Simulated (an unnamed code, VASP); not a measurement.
**Cu32H (interstitial H in fcc Cu, hop from an octahedral to the next tetrahedral site): VASP beside the unnamed code**

Wanted: the spread between two codes on one cell, functional and k mesh. Of the first pair: The structure shown is the start of the unnamed-code relaxation below; VASP solves that cell, so the two are compared at the walk's first step.

Main program and level: unnamed code; plane waves, with VASP 6.6.1 beside it; PBE.

## (1) The structure

The cell holds 33 atoms: 32 Cu and 1 H. Cell: a = 7.262 Å, b = 7.262 Å, c = 7.262 Å, α = 90.0°, β = 90.0°, γ = 90.0°. It derives from Cu (Cu (Fm-3m)). Nearest the centre at fractional (0.750, 0.500, 0.500): H33 at 0.00 Å, Cu24 at 1.82 Å, Cu27 at 1.82 Å, Cu13 at 1.82 Å, Cu29 at 1.82 Å, Cu31 at 1.82 Å, Cu32 at 1.82 Å, Cu2 at 3.14 Å.

## (2) the unnamed code: relaxation, PBE

The unnamed code runs on its default PAW (the set named soft_2) files.

The two programs are compared at the cell with which this relaxation starts, whose forces are those of its first step.

input.yaml

```yaml
relax:
  f_tol: 0.02
  max_steps: 80
  escape_saddle: false
crystal:
  lattice:
    - [7.26165902, 0.0, 0.0]
    - [0.0, 7.26165902, 0.0]
    - [0.0, 0.0, 7.26165902]
  atoms:
    - { symbol: Cu, position: [0.0, 0.0, 0.0] }
    - { symbol: Cu, position: [0.0, 0.25, 0.25] }
    - { symbol: Cu, position: [0.25, 0.0, 0.25] }
    - { symbol: Cu, position: [0.25, 0.25, 0.0] }
    - { symbol: Cu, position: [0.0, 0.0, 0.5] }
    - { symbol: Cu, position: [0.0, 0.25, 0.75] }
    - { symbol: Cu, position: [0.25, 0.0, 0.75] }
    - { symbol: Cu, position: [0.25, 0.25, 0.5] }
    - { symbol: Cu, position: [0.0, 0.5, 0.0] }
    - { symbol: Cu, position: [0.0, 0.75, 0.25] }
    - { symbol: Cu, position: [0.25, 0.5, 0.25] }
    - { symbol: Cu, position: [0.25, 0.75, 0.0] }
    - { symbol: Cu, position: [0.0, 0.5, 0.5] }
    - { symbol: Cu, position: [0.0, 0.75, 0.75] }
    - { symbol: Cu, position: [0.25, 0.5, 0.75] }
    - { symbol: Cu, position: [0.25, 0.75, 0.5] }
    - { symbol: Cu, position: [0.5, 0.0, 0.0] }
    - { symbol: Cu, position: [0.5, 0.25, 0.25] }
    - { symbol: Cu, position: [0.75, 0.0, 0.25] }
    - { symbol: Cu, position: [0.75, 0.25, 0.0] }
    - { symbol: Cu, position: [0.5, 0.0, 0.5] }
    - { symbol: Cu, position: [0.5, 0.25, 0.75] }
    - { symbol: Cu, position: [0.75, 0.0, 0.75] }
    - { symbol: Cu, position: [0.75, 0.25, 0.5] }
    - { symbol: Cu, position: [0.5, 0.5, 0.0] }
    - { symbol: Cu, position: [0.5, 0.75, 0.25] }
    - { symbol: Cu, position: [0.75, 0.5, 0.25] }
    - { symbol: Cu, position: [0.75, 0.75, 0.0] }
    - { symbol: Cu, position: [0.5, 0.5, 0.5] }
    - { symbol: Cu, position: [0.5, 0.75, 0.75] }
    - { symbol: Cu, position: [0.75, 0.5, 0.75] }
    - { symbol: Cu, position: [0.75, 0.75, 0.5] }
    - { symbol: H, position: [0.75, 0.5, 0.5] }
basis:
  ecutwfc: 420
  xc_grid: 2
hamiltonian:
  xc: pbe
kpoints:
  mp_grid: { grid: [4, 4, 4] }
scf:
  occupations: { method: methfessel_paxton, width: 0.1 }
  max_iter: 120
output:
  forces: true
checkpoint:
  write: "../start.run"
  compress: false
  write_wavefunctions: true
  write_every: 100000
```

The run is started by

```sh
$ dft run input.yaml --threads 4 --pin off --max-ram 14131MiB --backend cpu --events-out ev --progress --plain --runs-dir out
```

Numbers of over 12 decimals in the logs are rounded to 6 here.

The log of the run:

```text
Engine: dft, aarch64-unknown-linux-gnu
Pseudopotentials: kind: paw
Pseudopotential: Cu, paw, valence charge 19, recommended cutoff 420 eV (normal), Cu.paw
Pseudopotential: H, paw, valence charge 1, recommended cutoff 420 eV (normal), H.paw
Functional definition: PBE
  parameter kappa = 0.804
  parameter beta = 0.066725
  exchange = pbe_x(kappa = kappa, mu = beta*pi^2/3)
  correlation = pbe_c(beta = beta)
Crystal: 33 atoms, lattice volume = 382.920 Å³
Basis set: ecut = 420 eV, 7497 PW (Γ), exchange–correlation on 100×100×100 points (8 copies of the dense FFT grid, shifted against one another)
Bands: 366, of which v1, the nominal top of the filled ones, is band 305 counted from 1 (304 counted from 0)
Symmetry: 48 space group operations
Space group: Pm-3m (ITA 221), of the structure as read, at distance tolerance 7.3e-5 Å
k-points: 10 of 64
Non-local potential: Cu, projectors of the file, l = 0: 3, l = 1: 2, l = 2: 3, l = 3: 1
Non-local potential: H, projectors of the file, l = 0: 2, l = 1: 1
PAW form: soft (Blöchl's): semilocal exchange-correlation on the pseudo side does not see the compensation charge
PAW one-centre angular grid: Cu, 590 points (default); XC on 64 Gauss nodes
PAW one-centre angular grid: H, 110 points (default); XC on 64 Gauss nodes
Initial density: superposition of atomic densities (neutral atoms: chi_scale 0, normalization atom), corrected by the library's trained network
Initial wavefunctions: pseudopotential atomic-orbital guess
Functional: x = pbe(κ = 0.804, μ = 0.219515), c = pbe(β = 0.066725)
SCF iter   1: F=—  HF=-212020.933477 eV  |F-HF|=—  |Δ(HF+E_count)|=         —  Δρ=2.05e-3  dr2=9.84e-3  ethr=1.77e-3  ⟨swp⟩=4.9  Hψ=11605  notcnv=0  defer=194
preconditioner: auto → Kerker (q_TF=auto, 2.948 Å⁻¹)  [metal: Δε(μ)=0.055 eV  Ē_g=10.061 eV  σ=0.100 eV  W_gap=0.44  n_scr=170 (ndim 8)  ℏωp=35.7 eV  f_vac=0.000  D(μ)=10.95/eV (n_scr^D=80)]
SCF iter   2: F=—  HF=-212020.933796 eV  |F-HF|=—  |Δ(HF+E_count)|=   3.19e-4  S|Δr|=    0.00e0  Δρ=8.27e-4  dr2=1.95e-3  ethr=1.62e-6  ⟨swp⟩=2.8  Hψ=7408  notcnv=0  defer=262
SCF iter   3: F=—  HF=-212020.933889 eV  |F-HF|=—  |Δ(HF+E_count)|=   9.23e-5  S|Δr|=    0.00e0  Δρ=4.50e-4  dr2=6.56e-4  ethr=3.21e-7  ⟨swp⟩=2.3  Hψ=5044  notcnv=0  defer=262
SCF iter   4: F=—  HF=-212020.933815 eV  |F-HF|=—  |Δ(HF+E_count)|=   7.32e-5  S|Δr|=    0.00e0  Δρ=1.09e-4  dr2=5.96e-5  ethr=1.08e-7  ⟨swp⟩=2.1  Hψ=5034  notcnv=0  defer=262
SCF iter   5: F=—  HF=-212020.933822 eV  |F-HF|=—  |Δ(HF+E_count)|=   6.09e-6  S|Δr|=    0.00e0  Δρ=4.76e-5  dr2=1.16e-5  ethr=9.78e-9  ⟨swp⟩=2.2  Hψ=5289  notcnv=0  defer=262
SCF iter   6: F=-212020.933813 eV  HF=-212020.933820 eV  |F-HF|=7.13e-6  |Δ(HF+E_count)|=   1.29e-6  S|Δr|=    0.00e0  Δρ=3.17e-5  dr2=5.41e-6  ethr=1.64e-9  ⟨swp⟩=4.4  Hψ=12183  notcnv=0
SCF 1 converged in 6 iterations: F = -212020.933813 eV  dr2 = 5.41e-6
  greatest PAW one-centre occupation: 1.000 electrons in one spin orbital (limit 2), on the Cu atom at site 31 (counted from 0), in its partial waves of l = 0
relax step   1: F+E_penalty+E_count = -212020.93381311 eV  Δ(F+E_penalty+E_count) = +0.000e0 eV  max|allowed force component| = 4.779e-1 eV/Å  Δτ_max = 0.0000 Å  (6 SCF iters, dr2 threshold 1.00e-5 eV, accepted)
Initial density: handed on by an earlier stage of this run
Initial wavefunctions: those handed on with the density
iter 1 solved again at ethr=6.45e-7 eV; its pass at ethr=3.10e-3 eV (dr2=3.93e-3 eV) is discarded
SCF iter   1: F=—  HF=-212020.974027 eV  |F-HF|=—  |Δ(HF+E_count)|=         —  Δρ=1.52e-3  dr2=3.95e-3  ethr=6.45e-7  ⟨swp⟩=2.3  Hψ=12962  notcnv=0  defer=407
preconditioner: auto → Kerker (q_TF=auto, 2.948 Å⁻¹)  [metal: Δε(μ)=0.054 eV  Ē_g=10.052 eV  σ=0.100 eV  W_gap=0.43  n_scr=170 (ndim 8)  ℏωp=35.7 eV  f_vac=0.000  D(μ)=10.81/eV (n_scr^D=80)]
SCF iter   2: F=—  HF=-212020.972696 eV  |F-HF|=—  |Δ(HF+E_count)|=   1.33e-3  S|Δr|=    0.00e0  Δρ=8.70e-4  dr2=1.62e-3  ethr=6.45e-7  ⟨swp⟩=2.0  Hψ=4777  notcnv=0  defer=407
SCF iter   3: F=—  HF=-212020.972027 eV  |F-HF|=—  |Δ(HF+E_count)|=   6.69e-4  S|Δr|=    0.00e0  Δρ=1.41e-4  dr2=1.38e-4  ethr=2.66e-7  ⟨swp⟩=2.0  Hψ=6016  notcnv=0  defer=407
SCF iter   4: F=—  HF=-212020.972009 eV  |F-HF|=—  |Δ(HF+E_count)|=   1.75e-5  S|Δr|=    0.00e0  Δρ=1.33e-4  dr2=1.36e-4  ethr=2.26e-8  ⟨swp⟩=2.0  Hψ=6193  notcnv=0  defer=407
SCF iter   5: F=-212020.971985 eV  HF=-212020.971993 eV  |F-HF|=7.97e-6  |Δ(HF+E_count)|=   1.69e-5  S|Δr|=    0.00e0  Δρ=2.74e-5  dr2=7.58e-6  ethr=2.34e-9  ⟨swp⟩=2.5  Hψ=11697  notcnv=0
SCF 2 converged in 5 iterations: F = -212020.971985 eV  dr2 = 7.58e-6
relax step   2: F+E_penalty+E_count = -212020.97198459 eV  Δ(F+E_penalty+E_count) = -3.817e-2 eV  max|allowed force component| = 2.855e-1 eV/Å  Δτ_max = 0.0149 Å  (5 SCF iters, dr2 threshold 1.43e-5 eV, accepted)
[...]
k-point 9: bands = [... 301 lower, 17.4440, 17.4440, 17.4512, 17.4512, 17.4512, 17.4589, 17.4589, 17.4589, ... 57 higher]
--- Relaxed structure (4 steps of the walk, 4 accepted, 0 SCFs on fresh bases) ---
  F+E_penalty+E_count = -212020.99449650 eV   max|allowed force component| = 1.488e-2 eV/Å
  atoms:
    - { symbol: Cu, position: [0.000257625, 0, 0] }
    - { symbol: Cu, position: [0.00114327, 0.248857, 0.248857] }
    - { symbol: Cu, position: [0.25, 0, 0.249742] }
    - { symbol: Cu, position: [0.25, 0.249742, 0] }
    - { symbol: Cu, position: [0.00088907, 0, 0.5] }
    - { symbol: Cu, position: [0.00114327, 0.248857, 0.751143] }
    - { symbol: Cu, position: [0.25, 0, 0.750258] }
    - { symbol: Cu, position: [0.25, 0.249111, 0.5] }
    - { symbol: Cu, position: [0.00088907, 0.5, 0] }
    - { symbol: Cu, position: [0.00114327, 0.751143, 0.248857] }
    - { symbol: Cu, position: [0.25, 0.5, 0.249111] }
    - { symbol: Cu, position: [0.25, 0.750258, 0] }
    - { symbol: Cu, position: [0.00521465, 0.5, 0.5] }
    - { symbol: Cu, position: [0.00114327, 0.751143, 0.751143] }
    - { symbol: Cu, position: [0.25, 0.5, 0.750889] }
    - { symbol: Cu, position: [0.25, 0.750889, 0.5] }
    - { symbol: Cu, position: [0.499742, 0, 0] }
    - { symbol: Cu, position: [0.498857, 0.248857, 0.248857] }
    - { symbol: Cu, position: [0.75, 0, 0.249111] }
    - { symbol: Cu, position: [0.75, 0.249111, 0] }
    - { symbol: Cu, position: [0.499111, 0, 0.5] }
    - { symbol: Cu, position: [0.498857, 0.248857, 0.751143] }
    - { symbol: Cu, position: [0.75, 0, 0.750889] }
    - { symbol: Cu, position: [0.75, 0.244785, 0.5] }
    - { symbol: Cu, position: [0.499111, 0.5, 0] }
    - { symbol: Cu, position: [0.498857, 0.751143, 0.248857] }
    - { symbol: Cu, position: [0.75, 0.5, 0.244785] }
    - { symbol: Cu, position: [0.75, 0.750889, 0] }
    - { symbol: Cu, position: [0.494785, 0.5, 0.5] }
    - { symbol: Cu, position: [0.498857, 0.751143, 0.751143] }
    - { symbol: Cu, position: [0.75, 0.5, 0.755215] }
    - { symbol: Cu, position: [0.75, 0.755215, 0.5] }
    - { symbol: H, position: [0.75, 0.5, 0.5] }
```

Wall time 2.1 min (4 threads of Arm Neoverse V1, shared host); peak memory 3.4 GiB.

## (3) VASP: single point, PBE, start cell, pair 1

The same cell, functional, mesh and smearing now go to VASP, with its own data sets.

Lines of VASP's logs that name or quote its potential files are left out.

INCAR

```
SYSTEM = Cu32H
PREC = Accurate
ENCUT = 520
EDIFF = 1E-06
NELM = 120
ISMEAR = 1
SIGMA = 0.1
LREAL = Auto
ALGO = Normal
GGA = PE
NBANDS = 204
LASPH = .TRUE.
LORBIT = 11
LWAVE = .FALSE.
LCHARG = .FALSE.
ISIF = 2
GGA_COMPAT = .FALSE.
KPAR = 4
```

POSCAR

```
Cu32H
1.0
    7.2616590195      0.0000000000      0.0000000000
    0.0000000000      7.2616590195      0.0000000000
    0.0000000000      0.0000000000      7.2616590195
Cu H
32 1
Direct
    0.9999999289      0.0000000675      0.0000000675
    0.9999999289      0.2500001022      0.2500001021
    0.2499999636      0.0000000675      0.2500001021
    0.2499999636      0.2500001022      0.0000000675
    0.9999999289      0.0000000675      0.5000000675
    0.9999999289      0.2500001022      0.7500000328
    0.2499999636      0.0000000675      0.7500000328
    0.2499999636      0.2500001022      0.5000000675
    0.9999999289      0.5000000675      0.0000000675
    0.9999999289      0.7500000329      0.2500001021
    0.2499999636      0.5000000675      0.2500001021
    0.2499999636      0.7500000329      0.0000000675
    0.9999999289      0.5000000675      0.5000000675
    0.9999999289      0.7500000329      0.7500000328
    0.2499999636      0.5000000675      0.7500000328
    0.2499999636      0.7500000329      0.5000000675
    0.4999999982      0.0000000675      0.0000000675
    0.4999999982      0.2500001022      0.2500001021
    0.7499999636      0.0000000675      0.2500001021
    0.7499999636      0.2500001022      0.0000000675
    0.4999999982      0.0000000675      0.5000000675
    0.4999999982      0.2500001022      0.7500000328
    0.7499999636      0.0000000675      0.7500000328
    0.7499999636      0.2500001022      0.5000000675
    0.4999999982      0.5000000675      0.0000000675
    0.4999999982      0.7500000329      0.2500001021
    0.7499999636      0.5000000675      0.2500001021
    0.7499999636      0.7500000329      0.0000000675
    0.4999999982      0.5000000675      0.5000000675
    0.4999999982      0.7500000329      0.7500000328
    0.7499999636      0.5000000675      0.7500000328
    0.7499999636      0.7500000329      0.5000000675
    0.7499999636      0.5000000675      0.5000000675
```

KPOINTS

```
Automatic mesh
0
Gamma
4 4 4
0 0 0
```

Potentials, in the order of the species: Cu and H (PBE family, release 64).

The run is started by

```sh
$ mpirun -np 4 vasp_std
```

The log of the run:

```text
[banner, memory and clock lines left out]
running    4 mpi-ranks, on    1 nodes
[...]
LDA part: xc-table for (Slater+PW92), standard interpolation
 POSCAR, INCAR and KPOINTS ok, starting setup
[...]
entering main loop
       N       E                     dE             d eps       ncg     rms          rms(c)
DAV:   1     0.406725570015E+04    0.40673E+04   -0.14001E+05  4080   0.309E+03
DAV:   2     0.668079675857E+03   -0.33992E+04   -0.33086E+04  4080   0.696E+02
DAV:   3    -0.834697195366E+02   -0.75155E+03   -0.71127E+03  4080   0.319E+02
DAV:   4    -0.149422173383E+03   -0.65952E+02   -0.61630E+02  4360   0.124E+02
[...]
DAV:  17    -0.122180844652E+03    0.16054E-05   -0.58083E-05  4696   0.603E-02    0.138E-02
DAV:  18    -0.122180839367E+03    0.52846E-05   -0.13697E-05  4404   0.448E-02    0.269E-03
DAV:  19    -0.122180838598E+03    0.76873E-06   -0.24984E-06  2616   0.128E-02
   1 F= -.12218084E+03 E0= -.12218006E+03  d E =-.232838E-02
```

Parts of OUTCAR (step 3):

```text
  Total        3.9323967      3.9323967      3.9323967      0.0000000      0.0000000      0.0000000
  in kB       16.4535778     16.4535778     16.4535778      0.0000000      0.0000000      0.0000000
  external PRESSURE =      16.4535778 kB  Pullay stress =       0.0000000 kB

 POSITION                                       TOTAL-FORCE (eV/Angst)
 -----------------------------------------------------------------------------------
      7.26166      0.00000      0.00000         0.001668     -0.000000     -0.000000
      7.26166      1.81542      1.81542         0.062096     -0.062096     -0.062096
      1.81541      0.00000      1.81542        -0.000000     -0.000000     -0.001668
      1.81541      1.81542      0.00000        -0.000000     -0.001668     -0.000000
      7.26166      0.00000      3.63083        -0.001299     -0.000000     -0.000000
      7.26166      1.81542      5.44624         0.062096     -0.062096      0.062096
      1.81541      0.00000      5.44624        -0.000000     -0.000000      0.001668
      1.81541      1.81542      3.63083        -0.000000      0.001299     -0.000000
      7.26166      3.63083      0.00000        -0.001299     -0.000000     -0.000000
      7.26166      5.44624      1.81542         0.062096      0.062096     -0.062096
      1.81541      3.63083      1.81542        -0.000000     -0.000000      0.001299
      1.81541      5.44624      0.00000        -0.000000      0.001668     -0.000000
      7.26166      3.63083      3.63083         0.487040     -0.000000     -0.000000
      7.26166      5.44624      5.44624         0.062096      0.062096      0.062096
[...]
-----------------------------------------------------------------------------------
    total drift:                                0.000243     -0.000286     -0.000241

  FREE ENERGIE OF THE ION-ELECTRON SYSTEM (eV)
  ---------------------------------------------------
  free  energy   TOTEN  =      -122.1808385984 eV

  energy  without entropy=     -122.1785102180  energy(sigma->0) =     -122.18006247

[... 3 further parts left out ...]
[key lines of the parts left out:]
E-fermi :   7.4888
```

The run ends at a pressure of 1.65 GPa, with forces up to 0.49 eV/Å.

## (4) Comparison

Known differences besides the potentials themselves: the data sets hold 609 valence electrons in the unnamed code (on its default PAW (the set named soft_2) files) and 353 in VASP; the cutoff is 420 eV in the unnamed code and 520 eV in VASP (PREC = Accurate, projectors in real space). Total energies have different zeros and are not compared.

Forces on 7 of the 33 atoms, those with the largest forces and the largest differences (eV/Å; atoms numbered as in POSCAR):

```tsv
atom	unnamed code x, y, z	VASP x, y, z
Cu10	0.062, 0.062, -0.062	0.062, 0.062, -0.062
Cu13	0.478, 0.000, 0.000	0.487, 0.000, 0.000
Cu24	0.000, -0.478, 0.000	0.000, -0.487, 0.000
Cu27	0.000, 0.000, -0.478	0.000, 0.000, -0.487
Cu29	-0.478, 0.000, 0.000	-0.487, 0.000, 0.000
Cu31	0.000, 0.000, 0.478	0.000, 0.000, 0.487
Cu32	0.000, 0.478, 0.000	0.000, 0.487, 0.000
```

The forces differ by 2.3 meV/Å r.m.s., which is 1.9 % of the r.m.s. force of 0.124 eV/Å (both taken over all components).

(Part 1 of 2 ends here.)

[Lines on the potential files, build, host, timing and source positions are cut from VASP's logs without a mark.]

[Logs are printed without paths, hosts, clocks, repeated set-up lines and the standing remarks that a program may print on its own settings, such as how far it seeks lower states.]

[Hosts, paths, dates, database ids (printed as entryN), source tags and the programs' standing remarks are cut or masked in the printed files.]

[VASP runs that did not converge can be left out without a line of their own.]
